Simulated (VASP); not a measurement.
# How k-mesh and number of MPI ranks change a VASP run on ZrIr2

A convergence test on ZrIr2: the k-mesh and number of MPI ranks. The series runs use r2SCAN. The k-mesh tried: 2 2 2; 3 3 3; 4 4 4; 5 5 5; 6 6 6; 8 8 8; 10 10 10. The number of MPI ranks tried: 1 ranks; 2 ranks; 4 ranks; 8 ranks. The start is a cell from a database of measured crystal structures.

Main program and level: VASP 6.6.1; r2SCAN; plane waves and PAW (Zr_sv, Ir).

Report form: the programs' logs are mostly left out.

## Step 1: Set-up

The structure is cubic, space group Fd-3m (No. 227). Conventional cell: a = 7.359 Å, b = 7.359 Å, c = 7.359 Å, α = 90.00°, β = 90.00°, γ = 90.00°. Zr has 12 Ir at 3.05 Å and 4 Zr at 3.19 Å nearest. Nearest to Ir lie 6 Ir at 2.60 Å and 6 Zr at 3.05 Å. Farther neighbours are not listed.

## Step 2: K-mesh: 2 2 2

The sum over the zone converges with the mesh, fast for insulators and slowly for metals. r2SCAN adds the kinetic-energy density, costs more than a GGA and is run with LASPH.

File INCAR:

```
SYSTEM = ZrIr2
PREC = Accurate
ENCUT = 400
EDIFF = 1E-06
NELM = 100
ISMEAR = -1
SIGMA = 0.05
LREAL = .FALSE.
ALGO = Normal
METAGGA = R2SCAN
LASPH = .TRUE.
NBANDS = 37
LORBIT = 11
LWAVE = .FALSE.
LCHARG = .FALSE.
NCORE = 8
ISIF = 2
```

File POSCAR:

```
ZrIr2
1.0
    0.0000000000      3.6795000000      3.6795000000
    3.6795000000      0.0000000000      3.6795000000
    3.6795000000      3.6795000000      0.0000000000
Zr Ir
2 4
Direct
    0.0000000000      0.0000000000      0.0000000000
    0.2500000000      0.2500000000      0.2500000000
    0.6250000000      0.6250000000      0.6250000000
    0.1250000000      0.6250000000      0.6250000000
    0.6250000000      0.6250000000      0.1250000000
    0.6250000000      0.1250000000      0.6250000000
```

File KPOINTS:

```
Automatic mesh
0
Gamma
2 2 2
0 0 0
```

PAW data sets: Zr_sv and Ir (PBE family, release 64).

Run with:

```bash
$ mpirun -np 8 vasp_std
```

Run time: 16 s. Hardware: 8 MPI ranks of Intel Xeon 6975P-C (Granite Rapids), shared host; peak memory 0.9 GiB.

The PAW data sets were made with PBE, which is usual practice but a small mismatch for other functionals.

This step gave:

```yaml
electronic_steps: 16
electrons: 60
bands: 37
irreducible_k_points: 3
symmetry_operations: 48
free_energy_toten: -259.2512 eV
energy_at_zero_smearing: -259.1884 eV
fermi_energy: 9.954 eV
pressure: 5.726 GPa
metallic: yes
```

The series starts at -43.1981 eV an atom and 5.73 GPa, after 16 cycles in 16 s.

## Step 3: K-mesh: 3 3 3

Edit INCAR of step 2 so:

```diff
@@ -15,3 +15,4 @@
 LCHARG = .FALSE.
-NCORE = 8
+KPAR = 2
+NCORE = 4
 ISIF = 2
```

POSCAR is that of step 2.

File KPOINTS:

```
Automatic mesh
0
Gamma
3 3 3
0 0 0
```

Run with:

```bash
$ mpirun -np 8 vasp_std
```

Elapsed: 15 s, on 8 MPI ranks; peak memory 1.2 GiB.

Against the run before the energy moves by -46.74 meV an atom and the pressure by -1.59 GPa, after 15 cycles in 15 s.

## Step 4: K-mesh: 4 4 4

Edit INCAR of step 3 so:

```diff
@@ -15,4 +15,3 @@
 LCHARG = .FALSE.
-KPAR = 2
-NCORE = 4
+KPAR = 8
 ISIF = 2
```

POSCAR is that of step 3.

File KPOINTS:

```
Automatic mesh
0
Gamma
4 4 4
0 0 0
```

Run with:

```bash
$ mpirun -np 8 vasp_std
```

It took 27 s on 8 MPI ranks; peak memory 1.7 GiB; 2.8 min of CPU time.

Against the run before the energy moves by -3.79 meV an atom and the pressure by -0.25 GPa, after 15 cycles in 27 s.

## Step 5: K-mesh: 5 5 5

INCAR is that of step 4.

POSCAR is that of step 4.

File KPOINTS:

```
Automatic mesh
0
Gamma
5 5 5
0 0 0
```

Run with:

```bash
$ mpirun -np 8 vasp_std
```

It took 31 s on 8 MPI ranks; peak memory 1.7 GiB; 3.2 min of CPU time.

Against the run before the energy moves by -13.06 meV an atom and the pressure by -0.13 GPa, after 15 cycles in 31 s.

## Step 6: K-mesh: 6 6 6

INCAR is that of step 5.

POSCAR is that of step 5.

File KPOINTS:

```
Automatic mesh
0
Gamma
6 6 6
0 0 0
```

Run with:

```bash
$ mpirun -np 8 vasp_std
```

It took 35 s on 8 MPI ranks; peak memory 1.8 GiB; 3.6 min of CPU time.

Against the run before the energy moves by +6.84 meV an atom and the pressure by +0.08 GPa, after 15 cycles in 35 s.

## Step 7: K-mesh: 8 8 8

INCAR is that of step 6.

POSCAR is that of step 6.

File KPOINTS:

```
Automatic mesh
0
Gamma
8 8 8
0 0 0
```

Run with:

```bash
$ mpirun -np 8 vasp_std
```

It took 57 s on 8 MPI ranks; peak memory 2 GiB; 5.9 min of CPU time.

Against the run before the energy moves by +2.52 meV an atom and the pressure by +0.05 GPa, after 16 cycles in 57 s.

## Step 8: K-mesh: 10 10 10

INCAR is that of step 7.

POSCAR is that of step 7.

File KPOINTS:

```
Automatic mesh
0
Gamma
10 10 10
0 0 0
```

Run with:

```bash
$ mpirun -np 8 vasp_std
```

It took 77 s on 8 MPI ranks; peak memory 2.1 GiB.

Against the run before the energy moves by -1.71 meV an atom and the pressure by +0.02 GPa, after 15 cycles in 77 s.

## Step 9: The k-mesh series as a table

This step: convergence of r2SCAN results with the mesh; plane waves and PAW (VASP 6.6.1).

No new run; the numbers come from the runs before.

Differences are taken from the run with 10 10 10. Results of the series, by row:

```
 setting     status  energy less the reference (meV/atom)  pressure (GPa)  SCF cycles  wall time (s)
   2 2 2  converged                                 55.94           5.726          16           16.4
   3 3 3  converged                                 9.199           4.137          15           14.6
   4 4 4  converged                                 5.408           3.883          15           27.1
   5 5 5  converged                                -7.652           3.749          15           31.1
   6 6 6  converged                               -0.8102           3.831          15           35.1
   8 8 8  converged                                 1.715           3.878          16             57
10 10 10  converged                                     0           3.895          15           77.1
```

## Step 10: Number of MPI ranks: 1 ranks

This step: r2SCAN; plane waves and PAW (Zr_sv, Ir) (VASP 6.6.1).

The same run on more MPI ranks shows how well it scales.

Edit INCAR of step 8 so:

```diff
@@ -15,3 +15,2 @@
 LCHARG = .FALSE.
-KPAR = 8
 ISIF = 2
```

POSCAR is that of step 8.

File KPOINTS:

```
Automatic mesh
0
Gamma
5 5 5
0 0 0
```

Run with:

```bash
$ mpirun -np 1 vasp_std
```

Run time: 74 s. Hardware: 1 MPI rank; peak memory 0.21 GiB.

The k-mesh is coarse for a metal.

Numbers from this step:

```yaml
irreducible_k_points: 10
free_energy_toten: -259.5854 eV
energy_at_zero_smearing: -259.5700 eV
fermi_energy: 10.17 eV
pressure: 3.749 GPa
```

The series starts at -43.2617 eV an atom and 3.75 GPa, after 15 cycles in 74 s.

## Step 11: Number of MPI ranks: 2 ranks

Edit INCAR of step 10 so:

```diff
@@ -15,2 +15,3 @@
 LCHARG = .FALSE.
+KPAR = 2
 ISIF = 2
```

POSCAR is that of step 10.

KPOINTS is that of step 10.

Run with:

```bash
$ mpirun -np 2 vasp_std
```

Run time: 44 s. Hardware: 2 MPI ranks; peak memory 0.41 GiB; 86 s of CPU time.

Against the first of the series the energy stays within 0.01 meV an atom and the pressure within 0.01 GPa, after 15 cycles in 44 s.

## Step 12: Number of MPI ranks: 4 ranks

Edit INCAR of step 11 so:

```diff
@@ -15,3 +15,3 @@
 LCHARG = .FALSE.
-KPAR = 2
+KPAR = 4
 ISIF = 2
```

POSCAR is that of step 11.

KPOINTS is that of step 11.

Run with:

```bash
$ mpirun -np 4 vasp_std
```

The job ended after 37 s (4 MPI ranks; peak memory 0.84 GiB).

Against the first of the series the energy stays within 0.01 meV an atom and the pressure within 0.01 GPa, after 15 cycles in 37 s.

## Step 13: Number of MPI ranks: 8 ranks

Edit INCAR of step 12 so:

```diff
@@ -15,3 +15,3 @@
 LCHARG = .FALSE.
-KPAR = 4
+KPAR = 8
 ISIF = 2
```

POSCAR is that of step 12.

KPOINTS is that of step 12.

Run with:

```bash
$ mpirun -np 8 vasp_std
```

Elapsed: 35 s, on 8 MPI ranks; peak memory 1.7 GiB.

Against the first of the series the energy stays within 0.01 meV an atom and the pressure within 0.01 GPa, after 15 cycles in 35 s.

## Step 14: The number of MPI ranks series as a table

This step: convergence of r2SCAN results with the layout; plane waves and PAW (VASP 6.6.1).

Derived from the runs above.

Differences are taken from the run with 1 ranks. Results of the series, by row:

```
setting     status  energy less the reference (meV/atom)  pressure (GPa)  SCF cycles  wall time (s)
1 ranks  converged                                     0           3.749          15             74
2 ranks  converged                                     0           3.749          15             44
4 ranks  converged                                     0           3.749          15             37
8 ranks  converged                                     0           3.749          15             35
```

## Step 15: Outcome

| Quantity | Value |
| --- | --- |
| k-mesh from which the energy stays within 10 meV/atom of the reference | 3 3 3 |
| k-mesh from which the energy stays within 1 meV/atom of the reference | none before the reference itself |
| k-mesh from which the pressure stays within 0.2 GPa of the reference | 4 4 4 |
| spread of the pressure over the k-mesh | 1.98 GPa |
| spread of the energy over the k-mesh | 63.6 meV/atom |
| wall time from fewest to most ranks | 74 s to 35 s |

No run before the reference (10 10 10) settles within 1 meV an atom of it; the nearest step is off by +1.7 meV an atom, -0.02 GPa. The pressure holds within 0.2 GPa from 4 4 4 on. The energy swings above and below the reference, since the sum over k-points is not variational. A metal's Fermi surface slows this convergence. On 8 ranks the run uses the cores at 26 % of the efficiency of 1. Differences are taken from the run with 10 10 10, which is itself not the exact limit. Going from 1 ranks to 8 ranks shortens the run by a factor of 2.1; on a shared host such times are rough. Forces vanish by symmetry in this cell, so the series can't test them. The run at 2 2 2 is over 30 meV an atom or 2 GPa off and describes the material poorly.

[Lines on the potential files, build, host, timing and source positions are cut from VASP's logs without a mark.]

[Logs are printed without paths, hosts, clocks, repeated set-up lines and the standing remarks that a program may print on its own settings, such as how far it seeks lower states.]

[Hosts, paths, dates, database ids (printed as entryN), source tags and the programs' standing remarks are cut or masked in the printed files.]

[A measured line is paired with the nearest computed mode of its activity, which favours agreement.]

[In band tables of VASP the shares of atoms and orbitals are scaled to a sum of 1 inside the atoms' spheres.]
